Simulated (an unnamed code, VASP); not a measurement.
# Cross-check of CoSi2 between VASP and the unnamed code, part 2 of 2

Wanted: the spread between two codes on one cell, functional and k mesh. The structure shown is the end of the unnamed-code relaxation below.

VASP 6.6.1 and the unnamed code.

So far: The starting structure; the unnamed code: relaxation, PBEsol; VASP: single point, PBEsol, pair 1; Side by side.

## 6. VASP: single point, PBEsol, pair 2

Level of this step: PBEsol, no spin polarisation; plane waves and PAW (Si, Co) (VASP).

The same cell, functional, mesh and smearing now go to VASP, with its own data sets.

Input file INCAR:

```
SYSTEM = CoSi2
PREC = Accurate
ENCUT = 600
EDIFF = 1E-06
NELM = 120
ISMEAR = 1
SIGMA = 0.2
LREAL = .FALSE.
ALGO = Normal
GGA = PS
NBANDS = 14
LASPH = .TRUE.
LORBIT = 11
LWAVE = .FALSE.
LCHARG = .FALSE.
ISIF = 2
GGA_COMPAT = .FALSE.
KPAR = 2
```

Input file POSCAR:

```
CoSi2
1.0
    0.0000000000      2.5765867732      2.7648387292
    2.5765867732      0.0000000000      2.7648387292
    2.5765867732      2.5765867732      0.0000000000
Si Co
2 1
Direct
    0.2500000000      0.2500000000      0.2500000000
    0.7500000000      0.7500000000      0.7500000000
    0.0000000000      0.0000000000      0.0000000000
```

Input file KPOINTS:

```
Automatic mesh
0
Gamma
16 16 16
0 0 0
```

PAW data sets: Si and Co (PBE family, release 64).

Launch:

```
mpirun -np 2 vasp_std
```

Numbers of over 12 decimals in the logs are rounded to 6 here.

The program printed:

```text
[banner, memory and clock lines left out]
running    2 mpi-ranks, on    1 nodes
[...]
[... a notice as in an earlier step ...]

 LDA part: xc-table for (Slater+PW92), standard interpolation
 POSCAR, INCAR and KPOINTS ok, starting setup
[...]
entering main loop
       N       E                     dE             d eps       ncg     rms          rms(c)
DAV:   1     0.712082762665E+02    0.71208E+02   -0.76801E+03  9788   0.132E+03
DAV:   2    -0.183853018535E+02   -0.89594E+02   -0.81552E+02 10168   0.245E+02
DAV:   3    -0.225005395712E+02   -0.41152E+01   -0.39958E+01 13014   0.588E+01
DAV:   4    -0.225803091548E+02   -0.79770E-01   -0.79680E-01 11412   0.762E+00
[...]
DAV:  12    -0.209330162884E+02   -0.81994E-05   -0.30673E-05 11670   0.459E-02    0.204E-02
DAV:  13    -0.209330151270E+02    0.11614E-05   -0.24989E-06 11772   0.234E-02    0.611E-03
DAV:  14    -0.209330151458E+02   -0.18816E-07   -0.74524E-07  6862   0.107E-02
   1 F= -.20933015E+02 E0= -.20933089E+02  d E =0.221025E-03
```

Hardware: 2 MPI ranks of Intel Xeon 6975P-C (Granite Rapids), shared host.

From OUTCAR (step 6):

```text
  Total        1.5652837      1.5652837     -0.0068811      0.0000000      0.0000000      0.0000000
  in kB       68.3147205     68.3147205     -0.3003161      0.0000000      0.0000000      0.0000000
  external PRESSURE =      45.4430416 kB  Pullay stress =       0.0000000 kB

 POSITION                                       TOTAL-FORCE (eV/Angst)
 -----------------------------------------------------------------------------------
      1.28829      1.28829      1.38242         0.000000      0.000000      0.000000
      3.86488      3.86488      4.14726        -0.000000     -0.000000     -0.000000
      0.00000      0.00000      0.00000         0.000000      0.000000      0.000000
 -----------------------------------------------------------------------------------
    total drift:                                0.000000     -0.000000     -0.000000

  FREE ENERGIE OF THE ION-ELECTRON SYSTEM (eV)
  ---------------------------------------------------
  free  energy   TOTEN  =       -20.9330151458 eV

  energy  without entropy=      -20.9332361709  energy(sigma->0) =      -20.93308882

[... 1 part as in an earlier step ...]

[... 2 further parts left out ...]
[key lines of the parts left out:]
E-fermi :  10.6098
```

The run ends at a pressure of 4.54 GPa.

## 7. Differences

What differs besides the data sets and the points named for the pairs above, as far as they apply: the data sets hold 25 valence electrons in the unnamed code (on its PAW soft_1 files) and 17 in VASP. Total energies have different zeros and are not compared.

The two programs side by side:

```tsv
quantity	unnamed code	VASP	difference
pressure (GPa)	4.57	4.54	+0.02
```

## 8. The unnamed code: relaxation, PBEsol

This run makes the geometry at which the two programs are then compared. The cell compared in this pair holds 36.95 Å³, against 36.71 Å³ for the pair before.

The structure compared here is the end of the unnamed-code relaxation.

Input file input.yaml:

```yaml
crystal:
  lattice:
    - [0.0, 2.6031495234, 2.6900931705]
    - [2.6031495234, 0.0, 2.6900931705]
    - [2.6031495234, 2.6031495234, 0.0]
  atoms:
    - { symbol: Si, position: [0.25, 0.25, 0.25] }
    - { symbol: Si, position: [0.75, 0.75, 0.75] }
    - { symbol: Co, position: [0.0, 0.0, 0.0] }
  conventional_axes: [[-1, 1, 1], [1, -1, 1], [1, 1, -1]]
kpoints:
  mp_grid: { grid: [16, 16, 16] }
hamiltonian:
  xc: pbesol
  pseudopotentials: { kind: paw, paw: { folder: soft_1 }, xc_functional: pbe }
scf:
  occupations: { method: methfessel_paxton, width: 0.2 }
output:
  forces: true
  stress: true
  eigenvalues: true
relax:
  adjacent_minimum: "off"
  f_tol: 0.001
  max_steps: 60
  cell: { stress_tol: 0.01, fix: [a, b, gamma] }
```

Launch:

```
dft run input.yaml --threads 4 --pin off --max-ram 10240MiB --backend cpu --events-out ev --progress --plain --runs-dir out
```

The program printed:

```text
[...]
Crystal: 3 atoms, lattice volume = 36.458 Å³
Basis set: ecut = 420 eV, 717 PW (Γ), exchange–correlation on 54×54×50 points (8 copies of the dense FFT grid, shifted against one another)
Bands: 17, of which v1, the nominal top of the filled ones, is band 13 counted from 1 (12 counted from 0)
Symmetry: 16 space group operations
[...]
k-points: 349 of 4096
[...]
--- Relaxed structure (4 steps of the walk, 4 accepted, 1 SCFs on fresh bases) ---
[...]
cell:  # Å, volume = 36.9529 Å³
    - [0.0, 2.6031495234, 2.726593]
    - [2.6031495234, 0, 2.726593]
    - [2.6031495234, 2.6031495234, 0]
  atoms:
    - { symbol: Si, position: [0.25, 0.25, 0.250000] }
    - { symbol: Si, position: [0.750000, 0.750000, 0.750000] }
    - { symbol: Co, position: [0, 0, 0] }
[key lines of the parts left out:]
SCF converged after 7 iterations
Free energy (F): -6337.700590 eV
Fermi energy:    13.390119 eV
P = ⅓ Tr σ = 3.0102 GPa (30.102 kbar)
```

Elapsed: 54 s, on 4 threads of Intel Xeon at 2.50GHz (Skylake/Cascade Lake), shared host; peak memory 0.53 GiB.

## 9. VASP: single point, PBEsol, pair 3

The same cell, functional, mesh and smearing now go to VASP, with its own data sets.

INCAR is that of step 6.

Input file POSCAR:

```
CoSi2
1.0
    0.0000000000      2.6031495234      2.7265930465
    2.6031495234      0.0000000000      2.7265930465
    2.6031495234      2.6031495234      0.0000000000
Si Co
2 1
Direct
    0.2500000000      0.2500000000      0.2500000000
    0.7500000000      0.7500000000      0.7500000000
    0.0000000000      0.0000000000      0.0000000000
```

KPOINTS is that of step 6.

Launch:

```
mpirun -np 2 vasp_std
```

The program printed:

```text
[... set-up lines as in an earlier step ...]
 entering main loop
       N       E                     dE             d eps       ncg     rms          rms(c)
DAV:   1     0.704442877495E+02    0.70444E+02   -0.76996E+03  9788   0.132E+03
DAV:   2    -0.184063176264E+02   -0.88851E+02   -0.80884E+02 10138   0.242E+02
DAV:   3    -0.225150117460E+02   -0.41087E+01   -0.39794E+01 12928   0.586E+01
DAV:   4    -0.225963604270E+02   -0.81349E-01   -0.81249E-01 11428   0.766E+00
[...]
DAV:  12    -0.209599151060E+02   -0.92574E-05   -0.33272E-05 11632   0.477E-02    0.205E-02
DAV:  13    -0.209599137621E+02    0.13439E-05   -0.28354E-06 12154   0.239E-02    0.588E-03
DAV:  14    -0.209599137627E+02   -0.62028E-09   -0.71543E-07  7040   0.123E-02
   1 F= -.20959914E+02 E0= -.20960046E+02  d E =0.396874E-03
```

OUTCAR, selected parts (step 9):

```text
  Total        1.0344532      1.0344532     -0.0091725      0.0000000     -0.0000000      0.0000000
  in kB       44.8510797     44.8510797     -0.3976968      0.0000000     -0.0000000      0.0000000
  external PRESSURE =      29.7681542 kB  Pullay stress =       0.0000000 kB

 POSITION                                       TOTAL-FORCE (eV/Angst)
 -----------------------------------------------------------------------------------
      1.30157      1.30157      1.36330         0.000000      0.000000     -0.000000
      3.90472      3.90472      4.08989        -0.000000     -0.000000     -0.000000
      0.00000      0.00000      0.00000         0.000000     -0.000000      0.000000
 -----------------------------------------------------------------------------------
    total drift:                                0.000000     -0.000000     -0.000000

  FREE ENERGIE OF THE ION-ELECTRON SYSTEM (eV)
  ---------------------------------------------------
  free  energy   TOTEN  =       -20.9599137627 eV

  energy  without entropy=      -20.9603106364  energy(sigma->0) =      -20.96004605

[... 1 part as in an earlier step ...]

[... 2 further parts left out ...]
[key lines of the parts left out:]
E-fermi :  10.5111
```

The run ends at a pressure of 2.98 GPa.

## 10. Side by side

What differs besides the data sets and the points named for the pairs above, as far as they apply: the data sets hold 25 valence electrons in the unnamed code (on its PAW soft_1 files) and 17 in VASP. Total energies have different zeros and are not compared.

Compared:

```tsv
quantity	unnamed code	VASP	difference
pressure (GPa)	3.01	2.98	+0.03
```

## 11. Results

```json
{"difference in pressure (single point, PBEsol, pair 1)": "0.018 GPa", "difference in pressure (single point, PBEsol, pair 2)": "0.025 GPa", "difference in pressure (single point, PBEsol, pair 3)": "0.033 GPa"}
```

The difference in pressure is 0.033 GPa (single point, PBEsol, pair 3), within the 1 GPa picked in this series as the mark of a large difference. The data sets hold unlike numbers of valence electrons (25 in the unnamed code and 17 in VASP), so part of the differences may come from the potentials. 5 further pairs of this series are not shown here. Such differences can come from data sets, numerical settings and the points named under the comparisons, not from the functional's error against experiment.

[Lines on the potential files, build, host, timing and source positions are cut from VASP's logs without a mark.]

[Logs are printed without paths, hosts, clocks, repeated set-up lines and the standing remarks that a program may print on its own settings, such as how far it seeks lower states.]

[Hosts, paths, dates, database ids (printed as entryN), source tags and the programs' standing remarks are cut or masked in the printed files.]

[VASP runs that did not converge can be left out without a line of their own.]
